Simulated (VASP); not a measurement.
## TaO3: single point with r2SCAN

The system is TaO3.

```
CELL_PARAMETERS angstrom
3.76379 0.00000 0.00000
0.00000 3.76379 0.00000
0.00000 0.00000 3.76379
ATOMIC_POSITIONS crystal
Ta 0.50000 0.50000 0.50000
O 0.00000 0.50000 0.50000
O 0.50000 0.50000 0.00000
O 0.50000 0.00000 0.50000
```

This cell differs from its parent crystal: volume scaled by 0.88.

| Property | Result |
| --- | --- |
| Program | VASP 6.6.1 |
| Task | single point |
| Functional | r2SCAN |
| Potentials or basis | VASP PAW PBE potentials, release 64 (Ta_pv, O) |
| Cutoff | 520 eV |
| k mesh | 10 × 10 × 10 |
| Occupations | gaussian, width 0.1 eV |
| Spin | collinear spin, ferromagnetic start |
| Starting moments | [0.0, 0.38, 0.38, 0.38] μB |
| Dipole correction | no |
| Further INCAR settings | ALGO = Normal; EDIFF = 1e-06; NBANDS = 26 |

The pressure is 34.9 GPa, the net moment is 0.00 μB per cell and the valence electrons inside the program's atomic spheres are Ta 9.22; O 5.13.

Levels at points of the mesh, in eV from the Fermi level:
Spin up:
```csv
k point,band 13,band 14,band 15,band 16,band 17,band 18
"(0.00, 0.00, 0.00)",-0.33,-0.33,-0.33,3.97,3.97,3.97
"(0.50, 0.00, 0.00)",-1.13,-0.43,-0.43,4.06,7.26,7.26
"(0.50, 0.50, 0.00)",-1.55,-0.99,0.42,7.33,7.33,9.16
"(0.50, 0.50, 0.50)",0.44,0.44,0.44,9.20,9.20,9.20
```
Spin down:
| k point | band 13 | band 14 | band 15 | band 16 | band 17 | band 18 |
| --- | --- | --- | --- | --- | --- | --- |
| (0.00, 0.00, 0.00) | -0.33 | -0.33 | -0.33 | 3.97 | 3.97 | 3.97 |
| (0.50, 0.00, 0.00) | -1.13 | -0.43 | -0.43 | 4.06 | 7.26 | 7.26 |
| (0.50, 0.50, 0.00) | -1.55 | -0.99 | 0.42 | 7.33 | 7.33 | 9.16 |
| (0.50, 0.50, 0.50) | 0.44 | 0.44 | 0.44 | 9.20 | 9.20 | 9.20 |

It took 7 min on 1 thread of Intel(R) Xeon(R) 6975P-C (Granite Rapids), with other jobs on the host, peak memory 0.26 GiB.

Caveat: the PAW data sets were made with another functional, which shifts forces and pressure a little; spin-orbit coupling is left out, which moves the levels of the heavy elements.
